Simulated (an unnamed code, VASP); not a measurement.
# HgF2 in two plane-wave programs, part 2 of 2

Wanted: the spread between two codes on one cell, functional and k mesh. The cell is taken from a series of VASP runs on this material, whose earlier steps may have relaxed, scaled or displaced it; both programs get it as it stands.

VASP 6.6.1 and the unnamed code.

So far. Step 4 (Side by side): The walks stopped with -0.04 GPa left in the unnamed code and -0.04 GPa in VASP; each walk ends within a tolerance, so the volume difference is uncertain by about these residues over the bulk modulus, most in soft cells.

### 5. The unnamed code: relaxation of cell and atoms, PBE

Level of this step: the unnamed code beside VASP: Kohn-Sham DFT, plane waves, PBE (unnamed code).

The relaxed volume is the usual yardstick between codes: its relative difference is about their pressure difference at one cell divided by the bulk modulus. The cell compared in this pair holds 45.08 Å³, against 42.72 Å³ for the pair before.

The cell is taken from a series of VASP runs on this material, whose earlier steps may have relaxed, scaled or displaced it; both programs get it as it stands.

input.yaml reads:

```yaml
crystal:
  lattice:
    - [0.0, 2.8247837759, 2.8247837759]
    - [2.8247837759, 0.0, 2.8247837759]
    - [2.8247837759, 2.8247837759, 0.0]
  atoms:
    - { symbol: Hg, position: [0.0, 0.0, 0.0] }
    - { symbol: F, position: [0.75, 0.75, 0.75] }
    - { symbol: F, position: [0.25, 0.25, 0.25] }
hamiltonian:
  xc: pbe
  pseudopotentials: { kind: paw }
kpoints:
  mp_grid: { grid: [6, 6, 6] }
scf:
  occupations: { method: gaussian, width: 0.03 }
relax:
  f_tol: 0.01
  max_steps: 60
  cell: { stress_tol: 0.05 }
output:
  forces: true
  stress: true
```

Command:

```sh
$ dft run input.yaml --threads 4 --pin off --max-ram 9216MiB --backend cpu --events-out ev --progress --plain --runs-dir out
```

Numbers of over 12 decimals in the logs are rounded to 6 here.

What it wrote:

```text
[...]
Crystal: 3 atoms, lattice volume = 45.080 Å³
Basis set: ecut = 420 eV, 893 PW (Γ), exchange–correlation on 54×54×54 points (8 copies of the dense FFT grid, shifted against one another)
Bands: 21, of which v1, the nominal top of the filled ones, is band 17 counted from 1 (16 counted from 0)
Symmetry: 48 space group operations
[...]
k-points: 16 of 216
[...]
-0.000000      -0.000000      -0.017980
  P = ⅓ Tr σ = -0.0180 GPa (-0.180 kbar)
--- Relaxed structure (3 steps of the walk, 3 accepted, 1 SCFs on fresh bases) ---
[...]
cell:  # Å, volume = 44.9610 Å³
    - [0, 2.822292, 2.822292]
    - [2.822292, 0, 2.822292]
    - [2.822292, 2.822292, 0]
  atoms:
    - { symbol: Hg, position: [0, 0, 0] }
    - { symbol: F, position: [0.750000, 0.750000, 0.750000] }
    - { symbol: F, position: [0.25, 0.25, 0.25] }
[key lines of the parts left out:]
SCF converged after 6 iterations
Free energy (F): -15428.812533 eV
Fermi energy:    6.436463 eV
```

Elapsed: 1.8 s, on 4 threads of Arm Neoverse V2, shared host; peak memory 0.28 GiB; 4.2 s of CPU time.

### 6. VASP: relaxation of cell and atoms, PBE

The same cell, functional, mesh and smearing now go to VASP, with its own data sets and cutoff.

INCAR reads:

```
SYSTEM = HgF2
PREC = Accurate
ENCUT = 520
EDIFF = 1E-06
NELM = 100
ISMEAR = 0
SIGMA = 0.03
LREAL = .FALSE.
ALGO = Normal
GGA = PE
NBANDS = 19
LORBIT = 11
LWAVE = .FALSE.
LCHARG = .FALSE.
KPAR = 4
IBRION = 2
NSW = 50
ISIF = 3
EDIFFG = -0.006
```

POSCAR reads:

```
HgF2
1.0
    0.0000000000      2.8247837759      2.8247837759
    2.8247837759      0.0000000000      2.8247837759
    2.8247837759      2.8247837759      0.0000000000
Hg F
1 2
Direct
    0.0000000000      0.0000000000      0.0000000000
    0.7500000000      0.7500000000      0.7500000000
    0.2500000000      0.2500000000      0.2500000000
```

KPOINTS reads:

```
Automatic mesh
0
Gamma
6 6 6
0 0 0
```

Potentials, in the order of the species: Hg and F (PBE family, release 64).

Command:

```sh
$ mpirun -np 4 vasp_std
```

What it wrote:

```text
[banner, memory and clock lines left out]
running    4 mpi-ranks, on    1 nodes
[...]
LDA part: xc-table for (Slater+PW92), standard interpolation
 POSCAR, INCAR and KPOINTS ok, starting setup
[...]
entering main loop
       N       E                     dE             d eps       ncg     rms          rms(c)
DAV:   1     0.203887754255E+03    0.20389E+03   -0.15081E+04   608   0.135E+03
DAV:   2    -0.264228358293E+00   -0.20415E+03   -0.19628E+03   663   0.347E+02
DAV:   3    -0.979245877757E+01   -0.95282E+01   -0.94815E+01   665   0.792E+01
DAV:   4    -0.984270948047E+01   -0.50251E-01   -0.50246E-01   665   0.597E+00
[...]
DAV:  11    -0.797519665187E+01   -0.38608E-04   -0.83271E-05   659   0.127E-01    0.384E-02
DAV:  12    -0.797524412498E+01   -0.47473E-04   -0.39445E-05   620   0.667E-02    0.154E-02
DAV:  13    -0.797524503406E+01   -0.90908E-06   -0.75261E-06   644   0.259E-02
   1 F= -.79752450E+01 E0= -.79752450E+01  d E =-.797525E+01
[...]
DAV:   3    -0.797525751993E+01    0.91692E-04   -0.23569E-04   631   0.296E-01    0.731E-02
DAV:   4    -0.797524503348E+01    0.12486E-04   -0.32781E-05   650   0.613E-02    0.576E-02
DAV:   5    -0.797523914432E+01    0.58892E-05   -0.79480E-06   626   0.250E-02    0.459E-03
DAV:   6    -0.797523828967E+01    0.85464E-06   -0.13652E-06   333   0.249E-02
   2 F= -.79752383E+01 E0= -.79752383E+01  d E =0.674439E-05
 trial-energy change:    0.000007  1 .order   -0.000011   -0.000092    0.000069
 step:   0.4073(harm=  0.5710)  dis= 0.00000  next Energy=    -7.975262 (dE=-0.174E-04)
[...]
N       E                     dE             d eps       ncg     rms          rms(c)
DAV:   1    -0.797566815502E+01   -0.42901E-03   -0.82552E-03   638   0.953E-01    0.160E-01
DAV:   2    -0.797529305067E+01    0.37510E-03   -0.13497E-03   626   0.310E-01    0.303E-02
DAV:   3    -0.797525936765E+01    0.33683E-04   -0.81314E-05   631   0.175E-01    0.436E-02
DAV:   4    -0.797525567209E+01    0.36956E-05   -0.11541E-05   620   0.366E-02    0.342E-02
DAV:   5    -0.797525549361E+01    0.17848E-06   -0.27834E-06   614   0.149E-02
   3 F= -.79752555E+01 E0= -.79752555E+01  d E =-.104596E-04
[...]
reached required accuracy - stopping structural energy minimisation
```

Parts of OUTCAR (step 6):

```text
  Total        0.0050846      0.0050846      0.0050846      0.0000000      0.0000000      0.0000000
  in kB        0.1805558      0.1805558      0.1805558      0.0000000      0.0000000      0.0000000
  external PRESSURE =       0.1805558 kB  Pullay stress =       0.0000000 kB

 POSITION                                       TOTAL-FORCE (eV/Angst)
 -----------------------------------------------------------------------------------
      0.00000      0.00000      0.00000        -0.000000      0.000000      0.000000
      4.23839      4.23839      4.23839         0.000000      0.000000     -0.000000
      1.41280      1.41280      1.41280        -0.000000     -0.000000      0.000000
 -----------------------------------------------------------------------------------
    total drift:                                0.000000     -0.000000      0.000000

  FREE ENERGIE OF THE ION-ELECTRON SYSTEM (eV)
  ---------------------------------------------------
  free  energy   TOTEN  =        -7.9752554936 eV

  energy  without entropy=       -7.9752554936  energy(sigma->0) =       -7.97525549

[... 2 parts as in an earlier step ...]

[... 2 further parts left out ...]
[key lines of the parts left out:]
E-fermi :  -1.3414
```

### 7. Side by side

Compared:

```tsv
quantity	unnamed code	VASP	difference
volume (Å³)	44.96	45.12	-0.35 %
edge a after relaxation, in the typed setting (Å)	3.991	3.996	-0.12 %
```

VASP's last cycles still show a density residual of 3e-03, so its state may not be settled. The walks stopped with -0.02 GPa left in the unnamed code and 0.02 GPa in VASP; each walk ends within a tolerance, so the volume difference is uncertain by about these residues over the bulk modulus, most in soft cells.

### 8. What came out

| Quantity | Value |
| --- | --- |
| difference in volume (relaxation of cell and atoms, PBEsol) | -0.51 % |
| difference in volume (relaxation of cell and atoms, PBE) | -0.35 % |

What this shows: The difference in volume is -0.51 % (relaxation of cell and atoms, PBEsol), within the 1.2 % picked in this series as the mark of a large difference, as far as the stopping tolerances let one tell. Such differences can come from data sets, numerical settings and the points named under the comparisons, not from the functional's error against experiment.

[Lines on the potential files, build, host, timing and source positions are cut from VASP's logs without a mark.]

[Logs are printed without paths, hosts, clocks, repeated set-up lines and the standing remarks that a program may print on its own settings, such as how far it seeks lower states.]

[Hosts, paths, dates, database ids (printed as entryN), source tags and the programs' standing remarks are cut or masked in the printed files.]
